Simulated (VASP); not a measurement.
# FeAs2 (Pnnm) in VASP: relaxation of cell and atoms with LDA

Aim: the relaxation of cell and atoms of FeAs2 with LDA.

Program: VASP 6.6.1. These are calculated values, not measurements. Logs are shortened: lines on timing, memory, paths and dates and some standing lists are left out, and cuts for length are marked.

**1. The cell of the first run**

It takes space group Pnnm (No. 58, orthorhombic). The conventional cell has a = 5.268 Å, b = 5.963 Å, c = 2.901 Å, α = 90.00°, β = 90.00°, γ = 90.00°. Fe (site symmetry 2/m) has 6 As at 2.36 to 2.38 Å and 2 Fe at 2.90 Å within 3.1 Å. As (site symmetry m) has 3 Fe at 2.36 to 2.38 Å and 3 As at 2.47 to 2.90 Å within 3.1 Å.

**2. Relaxation of cell and atoms, LDA, collinear spin, ferromagnetic start**

Contents of INCAR:

```
PREC = Accurate
ENCUT = 600
EDIFF = 1E-6
ISMEAR = -1
SIGMA = 0.05
LREAL = F
LASPH = T
NELM = 150
ALGO = Normal
ISIF = 3
LWAVE = F
LCHARG = F
ISPIN = 2
MAGMOM = 3 3 0 0 0 0
LORBIT = 11
LMAXMIX = 4
IBRION = 2
NSW = 80
EDIFFG = -0.01
KPAR = 4
```

Contents of KPOINTS:

```
Automatic mesh
0
Gamma
  6 6 11
```

Contents of POSCAR:

```
FeAs2
1.0
    5.2684000000      0.0000000000      0.0000000000
    0.0000000000      5.9631000000      0.0000000000
    0.0000000000      0.0000000000      2.9007000000
Fe As
2 4
Direct
    0.0000000000      0.0000000000      0.0000000000
    0.5000000000      0.5000000000      0.5000000000
    0.1766000000      0.3638000000      0.0000000000
    0.8234000000      0.6362000000      0.0000000000
    0.6766000000      0.1362000000      0.5000000000
    0.3234000000      0.8638000000      0.5000000000
```

Potentials or basis: VASP PAW LDA potentials, release 64 (Fe, As).

On the command line:

```console
$ cat potpaw_LDA.64/Fe/POTCAR potpaw_LDA.64/As/POTCAR > POTCAR
$ mpirun -np 4 vasp_std > vasp.out
```

OUTCAR:

```text
PREC = Accurate
   ENCUT = 600
   EDIFF = 1E-6
   ISMEAR = -1
   LREAL = F
   LASPH = T
   NELM = 150
   ISIF = 3
   ISPIN = 2
   LORBIT = 11
   IBRION = 2
   NSW = 80
   EDIFFG = -0.01

 ion  position               nearest neighbor table
   1  0.000  0.000  0.000-   3 2.36   4 2.36   5 2.38   6 2.38   5 2.38   6 2.38
   2  0.500  0.500  0.500-   5 2.36   6 2.36   3 2.38   4 2.38   3 2.38   4 2.38
   3  0.177  0.364  0.000-   1 2.36   2 2.38   2 2.38   4 2.47
   4  0.823  0.636  0.000-   1 2.36   2 2.38   2 2.38   3 2.47
   5  0.677  0.136  0.500-   2 2.36   1 2.38   1 2.38   6 2.47
   6  0.323  0.864  0.500-   2 2.36   1 2.38   1 2.38   5 2.47

  LATTYP: Found a simple orthorhombic cell.
 ALAT       =     2.9007000000
 B/A-ratio  =     1.8162512497
 C/A-ratio  =     2.0557451650

  Lattice vectors:

 A1 = (   0.0000000000,   0.0000000000,   2.9007000000)
 A2 = (   5.2684000000,   0.0000000000,   0.0000000000)
 A3 = (   0.0000000000,   5.9631000000,   0.0000000000)

Analysis of symmetry for initial positions (statically):
=====================================================================
 Subroutine PRICEL returns:
 Original cell was already a primitive cell.

 Routine SETGRP: Setting up the symmetry group for a
 simple orthorhombic supercell.

 Subroutine GETGRP returns: Found  8 space group operations
 (whereof  4 operations were pure point group operations)
 out of a pool of  8 trial point group operations.

The static configuration has the point symmetry C_2h.
 The point group associated with its full space group is D_2h.

Analysis of symmetry for dynamics (positions and initial velocities):
=====================================================================
 Subroutine PRICEL returns:
 Original cell was already a primitive cell.

 Routine SETGRP: Setting up the symmetry group for a
 simple orthorhombic supercell.

 Subroutine GETGRP returns: Found  8 space group operations
 (whereof  4 operations were pure point group operations)
 out of a pool of  8 trial point group operations.

The dynamic configuration has the point symmetry C_2h.
 The point group associated with its full space group is D_2h.

Analysis of structural, dynamic, and magnetic symmetry:
=====================================================================
 Subroutine PRICEL returns:
 Original cell was already a primitive cell.

 Routine SETGRP: Setting up the symmetry group for a
 simple orthorhombic supercell.

 Subroutine GETGRP returns: Found  8 space group operations
 (whereof  4 operations were pure point group operations)
 out of a pool of  8 trial point group operations.

The overall configuration has the point symmetry C_2h.
 The point group associated with its full space group is D_2h.

 Subroutine INISYM returns: Found  8 space group operations
 (whereof  4 operations are pure point group operations),
 and found     1 'primitive' translations

----------------------------------------------------------------------------------------

                                     Primitive cell

  volume of cell :      91.1284

  direct lattice vectors                    reciprocal lattice vectors
     5.268400000  0.000000000  0.000000000     0.189810948  0.000000000  0.000000000
     0.000000000  5.963100000  0.000000000     0.000000000  0.167698009  0.000000000
     0.000000000  0.000000000  2.900700000     0.000000000  0.000000000  0.344744372

  length of vectors
     5.268400000  5.963100000  2.900700000     0.189810948  0.167698009  0.344744372

  position of ions in fractional coordinates (direct lattice)
     0.000000000  0.000000000  0.000000000
     0.500000000  0.500000000  0.500000000
     0.176600000  0.363800000  0.000000000
     0.823400000  0.636200000  0.000000000
     0.676600000  0.136200000  0.500000000
     0.323400000  0.863800000  0.500000000

  ion indices of the primitive-cell ions
   primitive index   ion index
                 1           1
                 2           2
                 3           3
                 4           4
                 5           5
                 6           6

----------------------------------------------------------------------------------------

 KPOINTS: Automatic mesh

[... 28 lines left out ...]
  0.000000  0.166667  0.000000      2.000000
  0.166667  0.166667  0.000000      4.000000
[... 16 lines left out ...]
  0.333333  0.166667  0.090909      8.000000
  0.500000  0.166667  0.090909      4.000000
 [... further k-points ...]
   k-points           NKPTS =     96   k-points in BZ     NKDIM =     96   number of bands    NBANDS=     25
   number of dos      NEDOS =    301   number of ions     NIONS =      6
   total plane-waves  NPLWV =  48384
   dimension x,y,z NGX =    42 NGY =   48 NGZ =   24
   dimension x,y,z NGXF=    84 NGYF=   96 NGZF=   48
   ions per type =               2   4
   NGX,Y,Z   is equivalent  to a cutoff of  13.25, 13.38, 13.75 a.u.
   NGXF,Y,Z  is equivalent  to a cutoff of  26.51, 26.76, 27.51 a.u.
 SYSTEM =  unknown system
   PREC   = accura    normal or accurate (medium, high low for compatibility)
   ISTART =      0    job   : 0-new  1-cont  2-samecut
   ICHARG =      2    charge: 1-file 2-atom 10-const
   ISPIN  =      2    spin polarized calculation?
   LNONCOLLINEAR =      F non collinear calculations
   LSORBIT =      F    spin-orbit coupling
   LASPH  =      T    aspherical Exc in radial PAW
   ENCUT  =  600.0 eV  44.10 Ry    6.64 a.u.  10.52 11.91  5.79*2*pi/ulx,y,z
   NELM   =    150;   NELMIN=  2; NELMDL= -5     # of ELM steps
   EDIFF  = 0.1E-05   stopping-criterion for ELM
   LREAL  =      F    real-space projection
   EDIFFG = -.1E-01   stopping-criterion for IOM
   NSW    =     80    number of steps for IOM
   IBRION =      2    ionic relax: 0-MD 1-quasi-New 2-CG
   NFREE  =      1    steps in history (QN), initial steepest desc. (CG)
   ISIF   =      3    stress and relaxation
   ISYM   =      2    0-nonsym 1-usesym 2-fastsym
   POTIM  = 0.5000    time-step for ionic-motion
   TEBEG  =    0.0;   TEEND  =   0.0 temperature during run
   PSTRESS=    0.0 pullay stress
   NELECT =      36.0000    total number of electrons
   NUPDOWN=      -1.0000    fix difference up-down
   EMIN   =  10.00;   EMAX   =-10.00  energy-range for DOS
   EFERMI =   0.00;   METHOD = LEGACY
   ISMEAR =    -1;   SIGMA  =   0.05  broadening in eV -4-tet -1-fermi 0-gaus
   EFERMI_NEDOS =   21; number of points for ismear=-14 and -15
   IALGO  =     38    algorithm
   IMIX   =      4    mixing-type and parameters
     AMIX     =   0.40;   BMIX     =  1.00
     AMIX_MAG =   1.60;   BMIX_MAG =  1.00
  volume/ion in A,a.u.               =      15.19       102.49
  Fermi-wavevector in a.u.,A,eV,Ry     =   1.201225  2.269987 19.632419  1.442942
  Thomas-Fermi vector in A             =   2.337040
   LORBIT       =     11    0 simple, 1 ext, 2 COOP (PROOUT), +10 PAW based schemes
   GGA     = CA    functional components
   LHFCALC =     F    Hartree Fock is set to
   AEXX    =    0.0000 exact exchange contribution
   IVDW    =     0    specifies the selected vdW correction
   LEPSILON=     F    determine dielectric tensor
   LRPA    =     F    only Hartree local field effects (RPA)
 conjugate gradient relaxation of ions
 spin polarized calculation
  energy-cutoff  :      600.00
  volume of cell :       91.13
 maximum number of plane-waves:      3066
   NGX = 21   NGY = 23   NGZ = 11

--------------------------------------- Ionic step        1  -------------------------------------------

 number of electron      36.0000010 magnetization      -0.0004181

 number of electron      36.0000010 magnetization       0.0011258

 Free energy of the ion-electron system (eV)
  ---------------------------------------------------
  ext. energy  EPLUGINS =         0.00000000
  ---------------------------------------------------
  free energy    TOTEN  =       -42.39955013 eV

  energy without entropy =      -42.39477920  energy(sigma->0) =      -42.39716467

------------------------ aborting loop because EDIFF is reached ----------------------------------------

  FORCE on cell =-STRESS in cart. coord.  units (eV):
  Direction    XX          YY          ZZ          XY          YZ          ZX
  --------------------------------------------------------------------------------------
  -------------------------------------------------------------------------------------
  Total       -4.2328248     -4.3058624     -4.9799563      0.0000000      0.0000000      0.0000000
  in kB      -74.4195820    -75.7036953    -87.5553054      0.0000000      0.0000000      0.0000000
  external PRESSURE =     -79.2261942 kB  Pullay stress =       0.0000000 kB
[... 105 lines left out ...]
  FREE ENERGIE OF THE ION-ELECTRON SYSTEM (eV)
  ---------------------------------------------------
  free  energy   TOTEN  =       -42.5401940527 eV

  energy  without entropy=      -42.5367807843  energy(sigma->0) =      -42.53848742

[... ionic steps 4 to 7 ...]

--------------------------------------- Ionic step        8  -------------------------------------------

 number of electron      36.0000005 magnetization       0.0000001

 number of electron      36.0000005 magnetization      -0.0000004
[... 81 lines left out ...]
 number of electron      36.0000005 magnetization      -0.0000000

 number of electron      36.0000005 magnetization       0.0000000

 Free energy of the ion-electron system (eV)
  ---------------------------------------------------
  ext. energy  EPLUGINS =         0.00000000
  ---------------------------------------------------
  free energy    TOTEN  =       -42.55573705 eV

  energy without entropy =      -42.55257891  energy(sigma->0) =      -42.55415798

 E-fermi :   7.2542     XC(G=0): -12.0117

 val. band max:        7.1140258630   @ k =   0.5000   0.5000   0.4545
 cond. band min:       7.3352009023   @ k =   0.0000   0.0000   0.2727
 fundamental gap:      0.2211750393
 Fermi energy:         7.2542167684

 spin component 1

 k-point     1 :       0.0000    0.0000    0.0000
  band No.  band energies     occupation
      1      -7.6571      1.00000
      2      -4.8537      1.00000
      3      -4.0071      1.00000
      4      -3.5002      1.00000
      5       0.5474      1.00000
      6       1.4821      1.00000
[... 661 lines left out ...]
     24      11.5156      0.00000
     25      12.1615      0.00000

 [... further k-points ...]

 spin component 2

 k-point     1 :       0.0000    0.0000    0.0000
  band No.  band energies     occupation
      1      -7.6571      1.00000
      2      -4.8537      1.00000
      3      -4.0071      1.00000
      4      -3.5002      1.00000
      5       0.5474      1.00000
      6       1.4821      1.00000
[... 696 lines left out ...]
  FREE ENERGIE OF THE ION-ELECTRON SYSTEM (eV)
  ---------------------------------------------------
  free  energy   TOTEN  =       -42.5557370502 eV

  energy  without entropy=      -42.5525789112  energy(sigma->0) =      -42.55415798

 reached required accuracy - stopping structural energy minimisation

 total charge

# of ion       s       p       d       tot
------------------------------------------
    1        0.446   0.645   6.579   7.671
    2        0.446   0.645   6.579   7.671
    3        1.249   1.489   0.093   2.830
    4        1.249   1.489   0.093   2.830
    5        1.249   1.489   0.093   2.830
    6        1.249   1.489   0.093   2.830
--------------------------------------------------
tot          5.888   7.245  13.528  26.661

 magnetization (x)

# of ion       s       p       d       tot
------------------------------------------
    1        0.000   0.000  -0.000  -0.000
    2        0.000   0.000  -0.000  -0.000
    3       -0.000   0.000   0.000   0.000
    4       -0.000   0.000   0.000   0.000
    5       -0.000   0.000   0.000   0.000
    6       -0.000   0.000   0.000   0.000
--------------------------------------------------
tot         -0.000   0.000  -0.000  -0.000
```

Run time: 7 min. Hardware: 4 MPI ranks of AMD EPYC 9R45 (Zen 5), shared host; peak memory 0.47 GiB.

What came out:

```
Free energy                                           : -42.5557 eV
Relaxed volume                                        : 14.39 Å³/atom
Relaxed cell                                          : a = 5.212 Å, b = 5.864 Å, c = 2.825 Å, α = 90.00°, β = 90.00°, γ = 90.00°
Space group after relaxing (to 0.1 Å)                 : Pnnm (No. 58)
Energy gained by relaxing                             : 26.0 meV/atom
Ionic steps                                           : 10
Pressure after relaxing                               : 0.0 GPa
Largest force after relaxing                          : 0.003 eV/Å
Band gap on the k mesh                                : 0.22 eV (least direct gap 0.49 eV)
Net moment                                            : 0.00 μB per cell
Valence electrons inside the program's atomic spheres : Fe 7.67; As 2.83
```

Forces on the atoms (eV/Å):
```
Fe   0.000  0.000  0.000
Fe   0.000  0.000  0.000
As   0.000 -0.003  0.000
As   0.000  0.003  0.000
As   0.000  0.003  0.000
As   0.000 -0.003  0.000
```

The path:
```csv
step,energy change (eV),largest force (eV/Å),pressure (GPa),volume (Å³)
1,0.0000,0.4953,-7.92,91.13
2,0.0144,0.2342,11.54,81.58
3,-0.1406,0.3102,0.39,86.26
4,-0.1407,0.3066,0.61,86.16
5,-0.1558,0.0463,0.21,86.24
6,-0.1560,0.0311,0.17,86.24
7,-0.1561,0.0088,-0.10,86.42
8,-0.1562,0.0093,-0.06,86.36
9,-0.1562,0.0100,-0.04,86.35
10,-0.1562,0.0034,0.04,86.32
```

Final structure:
```
Fe As
1.0
     5.21174    0.00000    0.00000
     0.00000    5.86370    0.00000
     0.00000    0.00000    2.82468
Fe As
2 4
Cartesian
  0.0000 0.0000 0.0000
  2.6059 2.9318 1.4123
  0.9382 2.1116 0.0000
  4.2735 3.7521 0.0000
  3.5441 0.8202 1.4123
  1.6676 5.0435 1.4123
```

Levels at points of the mesh, in eV from the valence-band top:
Spin up:
```tsv
k point	band 14	band 15	band 16	band 17	band 18	band 19	band 20	band 21	band 22	band 23
(0.00, 0.00, 0.00)	-1.22	-0.67	-0.24	-0.23	-0.14	1.71	2.70	4.34	4.93	5.22
(0.50, 0.00, 0.00)	-1.27	-0.62	-0.62	-0.24	-0.24	3.28	3.28	3.93	3.93	4.52
(0.00, 0.50, 0.00)	-1.21	-0.27	-0.27	-0.27	-0.27	2.57	2.57	3.11	3.11	3.90
(0.50, 0.50, 0.00)	-1.33	-1.09	-1.09	-0.19	-0.19	1.49	1.49	4.43	4.43	5.15
```
Spin down:
```
           k point  band 16  band 17  band 18  band 19  band 20  band 21
(0.00, 0.00, 0.00)    -0.24    -0.23    -0.14     1.71     2.70     4.34
(0.50, 0.00, 0.00)    -0.62    -0.24    -0.24     3.28     3.28     3.93
(0.00, 0.50, 0.00)    -0.27    -0.27    -0.27     2.57     2.57     3.11
(0.50, 0.50, 0.00)    -1.09    -0.19    -0.19     1.49     1.49     4.43
```

Caveat: the moments typed at the start vanished in this run. Zero-point motion and thermal expansion aren't in these numbers.
